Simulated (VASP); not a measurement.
# Cu3Sn (Fm-3m) in VASP: further runs

Runs on Cu3Sn. Level: PBEsol. Tasks: single point, relaxation of cell and atoms.

Everything below comes from runs of VASP 6.6.1. Logs are shortened: lines on timing, memory, paths and dates and some standing lists are left out, and cuts for length are marked.

## Step 1: The cell of the first run

Symmetry: Fm-3m, No. 225, cubic system. Conventional cell: a = 6.055 Å, b = 6.055 Å, c = 6.055 Å, α = 90.00°, β = 90.00°, γ = 90.00°. Cu (site symmetry m-3m) has 8 Cu at 2.62 Å and 6 Sn at 3.03 Å within 3.5 Å. Within 3.5 Å of Cu (site symmetry -43m) lie 10 Cu at 2.62 to 3.03 Å and 4 Sn at 2.62 Å. Within 3.5 Å of Sn (site symmetry m-3m) lie 14 Cu at 2.62 to 3.03 Å.

## Step 2: Single point, PBEsol

INCAR

```
PREC     = Accurate       # precision mode
ENCUT    = 520            # plane-wave cutoff, eV
EDIFF    = 1E-6           # SCF threshold, eV
ISMEAR   = -1             # smearing method
SIGMA    = 0.05           # smearing width, eV
LREAL    = False          # projectors in reciprocal space
LASPH    = True           # aspherical terms in the spheres
NELM     = 100            # most SCF steps
ALGO     = Normal         # electronic algorithm
ISIF     = 2              # what is computed and relaxed
LWAVE    = False          # write WAVECAR
LCHARG   = False          # write CHGCAR
GGA      = PS             # functional
NBANDS   = 32             # bands
```

KPOINTS

```
Automatic mesh
0
Gamma
  10 10 10
```

POSCAR

```
Cu3Sn
1.0
    0.0000000000      3.0275223687      3.0275223687
    3.0275223687      0.0000000000      3.0275223687
    3.0275223687      3.0275223687      0.0000000000
Cu Sn
3 1
Direct
    0.5000000000      0.5000000000      0.5000000000
    0.7500000000      0.7500000000      0.7500000000
    0.2500000000      0.2500000000      0.2500000000
    0.0000000000      0.0000000000      0.0000000000
```

Potentials or basis: VASP PAW PBE potentials, release 64 (Cu, Sn_d).

The run is started by

```sh
> cat potpaw_PBE.64/Cu/POTCAR potpaw_PBE.64/Sn_d/POTCAR > POTCAR
> mpirun -np 1 vasp_std > vasp.out
```

OUTCAR:

```text
PREC = Accurate
   ENCUT = 520
   EDIFF = 1E-6
   ISMEAR = -1
   LREAL = False
   LASPH = True
   NELM = 100
   ISIF = 2
   GGA = PS

 ion  position               nearest neighbor table
   1  0.500  0.500  0.500-   3 2.62   3 2.62   3 2.62   2 2.62   3 2.62   2 2.62   2 2.62   2 2.62
                             4 3.03   4 3.03   4 3.03   4 3.03   4 3.03   4 3.03
   2  0.750  0.750  0.750-   1 2.62   1 2.62   1 2.62   1 2.62   4 2.62   4 2.62   4 2.62   4 2.62

   3  0.250  0.250  0.250-   4 2.62   4 2.62   4 2.62   1 2.62   4 2.62   1 2.62   1 2.62   1 2.62

   4  0.000  0.000  0.000-   2 2.62   2 2.62   2 2.62   2 2.62   3 2.62   3 2.62   3 2.62   3 2.62
                             1 3.03   1 3.03   1 3.03   1 3.03   1 3.03   1 3.03

  LATTYP: Found a face centered cubic cell.
 ALAT       =     6.0550447374

  Lattice vectors:

 A1 = (   0.0000000000,   3.0275223687,   3.0275223687)
 A2 = (   3.0275223687,   0.0000000000,   3.0275223687)
 A3 = (   3.0275223687,   3.0275223687,   0.0000000000)

Analysis of symmetry for initial positions (statically):
=====================================================================
 Subroutine PRICEL returns:
 Original cell was already a primitive cell.

 Routine SETGRP: Setting up the symmetry group for a
 face centered cubic supercell.

 Subroutine GETGRP returns: Found 48 space group operations
 (whereof 48 operations were pure point group operations)
 out of a pool of 48 trial point group operations.

The static configuration has the point symmetry O_h .

Analysis of symmetry for dynamics (positions and initial velocities):
=====================================================================
 Subroutine PRICEL returns:
 Original cell was already a primitive cell.

 Routine SETGRP: Setting up the symmetry group for a
 face centered cubic supercell.

 Subroutine GETGRP returns: Found 48 space group operations
 (whereof 48 operations were pure point group operations)
 out of a pool of 48 trial point group operations.

The dynamic configuration has the point symmetry O_h .

 Subroutine INISYM returns: Found 48 space group operations
 (whereof 48 operations are pure point group operations),
 and found     1 'primitive' translations

----------------------------------------------------------------------------------------

                                     Primitive cell

[... 92 lines left out ...]
   ENCUT  =  520.0 eV  38.22 Ry    6.18 a.u.   7.96  7.96  7.96*2*pi/ulx,y,z
   NELM   =    100;   NELMIN=  2; NELMDL= -5     # of ELM steps
   EDIFF  = 0.1E-05   stopping-criterion for ELM
   LREAL  =      F    real-space projection
   EDIFFG = 0.1E-04   stopping-criterion for IOM
   NSW    =      0    number of steps for IOM
   IBRION =     -1    ionic relax: 0-MD 1-quasi-New 2-CG
   NFREE  =      0    steps in history (QN), initial steepest desc. (CG)
   ISIF   =      2    stress and relaxation
   ISYM   =      2    0-nonsym 1-usesym 2-fastsym
   POTIM  = 0.5000    time-step for ionic-motion
   TEBEG  =    0.0;   TEEND  =   0.0 temperature during run
   PSTRESS=    0.0 pullay stress
   NELECT =      47.0000    total number of electrons
   NUPDOWN=      -1.0000    fix difference up-down
   EMIN   =  10.00;   EMAX   =-10.00  energy-range for DOS
   EFERMI =   0.00;   METHOD = LEGACY
   ISMEAR =    -1;   SIGMA  =   0.05  broadening in eV -4-tet -1-fermi 0-gaus
   EFERMI_NEDOS =   21; number of points for ismear=-14 and -15
   IALGO  =     38    algorithm
   IMIX   =      4    mixing-type and parameters
     AMIX     =   0.40;   BMIX     =  1.00
     AMIX_MAG =   1.60;   BMIX_MAG =  1.00
  volume/ion in A,a.u.               =      13.87        93.63
  Fermi-wavevector in a.u.,A,eV,Ry     =   1.548853  2.926907 32.639620  2.398944
  Thomas-Fermi vector in A             =   2.653743
   LORBIT       =      0    0 simple, 1 ext, 2 COOP (PROOUT), +10 PAW based schemes
   GGA     = PS    functional components
   LHFCALC =     F    Hartree Fock is set to
   AEXX    =    0.0000 exact exchange contribution
   IVDW    =     0    specifies the selected vdW correction
   LEPSILON=     F    determine dielectric tensor
   LRPA    =     F    only Hartree local field effects (RPA)
 non-spin polarized calculation
  energy-cutoff  :      520.00
  volume of cell :       55.50
 maximum number of plane-waves:      1524
   NGX = 15   NGY = 15   NGZ = 15

 number of electron      47.0000042 magnetization

 Free energy of the ion-electron system (eV)
  ---------------------------------------------------
  ext. energy  EPLUGINS =         0.00000000
  ---------------------------------------------------
  free energy    TOTEN  =       -17.01610564 eV

  energy without entropy =      -17.00819117  energy(sigma->0) =      -17.01214840

 E-fermi :   9.5440     XC(G=0): -12.5886

 val. band max:        9.5294306856   @ k =   0.5000   0.1000   0.0000
 cond. band min:       9.5670045375   @ k =   0.2000   0.2000   0.0000
 fundamental gap:      0.0375738520
 Fermi energy:         9.5440289547

 k-point     1 :       0.0000    0.0000    0.0000
  band No.  band energies     occupation
      1     -12.1497      2.00000
      2     -12.1497      2.00000
      3     -12.1497      2.00000
      4     -12.0939      2.00000
      5     -12.0939      2.00000
      6      -2.2163      2.00000
[... 829 lines left out ...]
     31      20.1753      0.00000
     32      21.1526      0.00000

 [... further k-points ...]

------------------------ aborting loop because EDIFF is reached ----------------------------------------

  FORCE on cell =-STRESS in cart. coord.  units (eV):
  Direction    XX          YY          ZZ          XY          YZ          ZX
  --------------------------------------------------------------------------------------
  -------------------------------------------------------------------------------------
  Total        0.1977951      0.1977951      0.1977951     -0.0000000     -0.0000000     -0.0000000
  in kB        5.7099739      5.7099739      5.7099739     -0.0000000     -0.0000000     -0.0000000
  external PRESSURE =       5.7099739 kB  Pullay stress =       0.0000000 kB

 VOLUME and BASIS-vectors are now :
 -----------------------------------------------------------------------------
  energy-cutoff  :      520.00
  volume of cell :       55.50
      direct lattice vectors                 reciprocal lattice vectors
     0.000000000  3.027522369  3.027522369    -0.165151546  0.165151546  0.165151546
     3.027522369  0.000000000  3.027522369     0.165151546 -0.165151546  0.165151546
     3.027522369  3.027522369  0.000000000     0.165151546  0.165151546 -0.165151546

 POSITION                                       TOTAL-FORCE (eV/Angst)
 -----------------------------------------------------------------------------------
      3.02752      3.02752      3.02752        -0.000000      0.000000     -0.000000
      4.54128      4.54128      4.54128         0.000000      0.000000      0.000000
      1.51376      1.51376      1.51376        -0.000000     -0.000000     -0.000000
      0.00000      0.00000      0.00000        -0.000000      0.000000     -0.000000
 -----------------------------------------------------------------------------------
    total drift:                                0.000000     -0.000000      0.000000

  FREE ENERGIE OF THE ION-ELECTRON SYSTEM (eV)
  ---------------------------------------------------
  free  energy   TOTEN  =       -17.0161056352 eV

  energy  without entropy=      -17.0081911736  energy(sigma->0) =      -17.01214840
```

OSZICAR:

```text
N       E                     dE             d eps       ncg     rms          rms(c)
DAV:   1     0.397892974787E+03    0.39789E+03   -0.20518E+04  3128   0.254E+03
DAV:   2     0.295565703748E+02   -0.36834E+03   -0.35238E+03  3008   0.487E+02
DAV:   3    -0.187931419682E+02   -0.48350E+02   -0.45921E+02  3400   0.190E+02
DAV:   4    -0.203372352840E+02   -0.15441E+01   -0.15415E+01  3760   0.418E+01
DAV:   5    -0.204069454483E+02   -0.69710E-01   -0.69705E-01  4640   0.728E+00    0.151E+01
DAV:   6    -0.192299277971E+02    0.11770E+01   -0.34094E+01  3584   0.118E+02    0.948E+00
DAV:   7    -0.170378063884E+02    0.21921E+01   -0.80004E+00  3512   0.609E+01    0.183E+00
DAV:   8    -0.170499076641E+02   -0.12101E-01   -0.65902E-01  4272   0.187E+01    0.148E+00
DAV:   9    -0.170368072121E+02    0.13100E-01   -0.11642E-01  4264   0.112E+01    0.103E+00
DAV:  10    -0.170166798123E+02    0.20127E-01   -0.45530E-02  3928   0.437E+00    0.228E-01
DAV:  11    -0.170163156574E+02    0.36415E-03   -0.36801E-03  4696   0.656E-01    0.114E-01
DAV:  12    -0.170161016929E+02    0.21396E-03   -0.60013E-04  4136   0.502E-01    0.244E-02
DAV:  13    -0.170161050817E+02   -0.33889E-05   -0.83234E-05  4568   0.156E-01    0.475E-03
DAV:  14    -0.170161056352E+02   -0.55342E-06   -0.52507E-06  3720   0.292E-02
   1 F= -.17016106E+02 E0= -.17012148E+02  d E =-.791446E-02
```

Run time: 43 s. Hardware: 1 thread of Intel Xeon Platinum 8375C at 2.90GHz (Ice Lake), shared host; peak memory 0.21 GiB.

What came out:

```
Free energy            : -17.0161 eV
Pressure               : 0.6 GPa
Band gap on the k mesh : zero (an odd number of electrons rules out a gap without spin polarisation)
```

Levels at points of the mesh, in eV from the Fermi level:
```tsv
k point	band 21	band 22	band 23	band 24	band 25	band 26	band 27	band 28
(0.00, 0.00, 0.00)	-2.69	1.68	2.30	2.30	2.30	3.41	3.41	3.41
(0.50, 0.00, 0.00)	-2.69	-2.52	1.30	1.30	1.48	2.26	2.26	3.68
(0.50, 0.50, 0.00)	-2.64	-2.62	-2.57	-2.57	0.51	1.29	9.71	9.71
```

Caveat: the PAW data sets were made with another functional, which shifts forces and pressure a little; spin-orbit coupling is left out, which moves the levels of the heavy elements.

## Step 3: Relaxation of cell and atoms, PBEsol

This run uses another cell than the first one, of 14.65 Å³/atom.

INCAR

```
SYSTEM = Cu3Sn
  PREC = Accurate
  ENCUT = 600
  EDIFF = 1E-6
  ISMEAR = -1
  SIGMA = 0.05
  LREAL = .False.
  LASPH = .True.
  NELM = 100
  ALGO = Normal
  ISIF = 3
  LWAVE = .False.
  LCHARG = .False.
  GGA = PS
  IBRION = 2
  NSW = 70
  EDIFFG = -0.005
```

KPOINTS

```
Automatic mesh
0
Gamma
  10 10 10
  0 0 0
```

POSCAR

```
Cu3Sn
1.0
    0.0000000000      3.0830250000      3.0830250000
    3.0830250000      0.0000000000      3.0830250000
    3.0830250000      3.0830250000      0.0000000000
Cu Sn
3 1
Direct
    0.5000000000      0.5000000000      0.5000000000
    0.7500000000      0.7500000000      0.7500000000
    0.2500000000      0.2500000000      0.2500000000
    0.0000000000      0.0000000000      0.0000000000
```

Potentials or basis: VASP PAW PBE potentials, release 64 (Cu, Sn_d).

The run is started by

```sh
> cat potpaw_PBE.64/Cu/POTCAR potpaw_PBE.64/Sn_d/POTCAR > POTCAR
> mpirun -np 1 vasp_std > vasp.out
```

OUTCAR:

```text
SYSTEM = Cu3Sn
   PREC = Accurate
   ENCUT = 600
   EDIFF = 1E-6
   ISMEAR = -1
   LREAL = .False.
   LASPH = .True.
   NELM = 100
   ISIF = 3
   GGA = PS
   IBRION = 2
   NSW = 70
   EDIFFG = -0.005

 ion  position               nearest neighbor table
   1  0.500  0.500  0.500-   3 2.67   2 2.67   3 2.67   2 2.67   3 2.67   3 2.67   2 2.67   2 2.67
                             4 3.08   4 3.08   4 3.08   4 3.08   4 3.08   4 3.08
   2  0.750  0.750  0.750-   1 2.67   1 2.67   4 2.67   4 2.67   1 2.67   1 2.67   4 2.67   4 2.67

   3  0.250  0.250  0.250-   4 2.67   1 2.67   4 2.67   1 2.67   4 2.67   4 2.67   1 2.67   1 2.67

   4  0.000  0.000  0.000-   2 2.67   2 2.67   3 2.67   3 2.67   2 2.67   2 2.67   3 2.67   3 2.67
                             1 3.08   1 3.08   1 3.08   1 3.08   1 3.08   1 3.08

  LATTYP: Found a face centered cubic cell.
 ALAT       =     6.1660500000

  Lattice vectors:

 A1 = (   0.0000000000,   3.0830250000,   3.0830250000)
 A2 = (   3.0830250000,   0.0000000000,   3.0830250000)
 A3 = (   3.0830250000,   3.0830250000,   0.0000000000)

Analysis of symmetry for initial positions (statically):
=====================================================================
 Subroutine PRICEL returns:
 Original cell was already a primitive cell.

 Routine SETGRP: Setting up the symmetry group for a
 face centered cubic supercell.

[... 178 lines left out ...]
  Total       -2.0461959     -2.0461959     -2.0461959     -0.0000000      0.0000000     -0.0000000
  in kB      -55.9366772    -55.9366772    -55.9366772     -0.0000000      0.0000000     -0.0000000
  external PRESSURE =     -55.9366772 kB  Pullay stress =       0.0000000 kB
[... 63 lines left out ...]
--------------------------------------- Ionic step        3  -------------------------------------------

 number of electron      47.0000020 magnetization

 Free energy of the ion-electron system (eV)
  ---------------------------------------------------
  ext. energy  EPLUGINS =         0.00000000
  ---------------------------------------------------
  free energy    TOTEN  =       -17.01771339 eV

  energy without entropy =      -17.00982633  energy(sigma->0) =      -17.01376986

 E-fermi :   9.5020     XC(G=0): -12.5725

 val. band max:        9.4868617197   @ k =   0.5000   0.1000   0.0000
 cond. band min:       9.5230235160   @ k =  -0.1000   0.1000   0.0000
 fundamental gap:      0.0361617963
 Fermi energy:         9.5020157822

 k-point     1 :       0.0000    0.0000    0.0000
  band No.  band energies     occupation
      1     -12.1858      2.00000
      2     -12.1858      2.00000
      3     -12.1858      2.00000
      4     -12.1304      2.00000
      5     -12.1304      2.00000
      6      -2.2321      2.00000
[... 733 lines left out ...]
     27      16.2346      0.00000
     28      16.4041      0.00000

 [... further k-points ...]

------------------------ aborting loop because EDIFF is reached ----------------------------------------

  FORCE on cell =-STRESS in cart. coord.  units (eV):
  Direction    XX          YY          ZZ          XY          YZ          ZX
  --------------------------------------------------------------------------------------
  -------------------------------------------------------------------------------------
  Total        0.0178557      0.0178557      0.0178557      0.0000000     -0.0000000     -0.0000000
  in kB        0.5139921      0.5139921      0.5139921      0.0000000     -0.0000000     -0.0000000
  external PRESSURE =       0.5139921 kB  Pullay stress =       0.0000000 kB
[... 19 lines left out ...]
  FREE ENERGIE OF THE ION-ELECTRON SYSTEM (eV)
  ---------------------------------------------------
  free  energy   TOTEN  =       -17.0177133941 eV

  energy  without entropy=      -17.0098263310  energy(sigma->0) =      -17.01376986

 reached required accuracy - stopping structural energy minimisation
```

It took 2.9 min on 1 thread of Intel Xeon Platinum 8375C at 2.90GHz (Ice Lake), shared host; peak memory 0.27 GiB.

Results:

```
Free energy                           : -17.0177 eV
Relaxed volume                        : 13.91 Å³/atom
Relaxed cell                          : a = 4.286 Å, b = 4.286 Å, c = 4.286 Å, α = 60.00°, β = 60.00°, γ = 60.00°
Space group after relaxing (to 0.1 Å) : Fm-3m (No. 225)
Energy gained by relaxing             : 13.8 meV/atom
Ionic steps                           : 3
Pressure after relaxing               : 0.1 GPa
Band gap on the k mesh                : zero (an odd number of electrons rules out a gap without spin polarisation)
```

The path:
```csv
step,energy change (eV),largest force (eV/Å),pressure (GPa),volume (Å³)
1,0.0000,0.0000,-5.59,58.61
2,-0.0422,0.0000,2.96,54.38
3,-0.0551,0.0000,0.05,55.66
```

Final structure:
```yaml
crystal:
  lattice:
    - [0.00000, 3.03040, 3.03040]
    - [3.03040, 0.00000, 3.03040]
    - [3.03040, 3.03040, 0.00000]
  atoms:
    - { symbol: Cu, position: [0.50000, 0.50000, 0.50000] }
    - { symbol: Cu, position: [0.75000, 0.75000, 0.75000] }
    - { symbol: Cu, position: [0.25000, 0.25000, 0.25000] }
    - { symbol: Sn, position: [0.00000, 0.00000, 0.00000] }
```

Caveat: the PAW data sets were made with another functional, which shifts forces and pressure a little; spin-orbit coupling is left out, which moves the levels of the heavy elements.
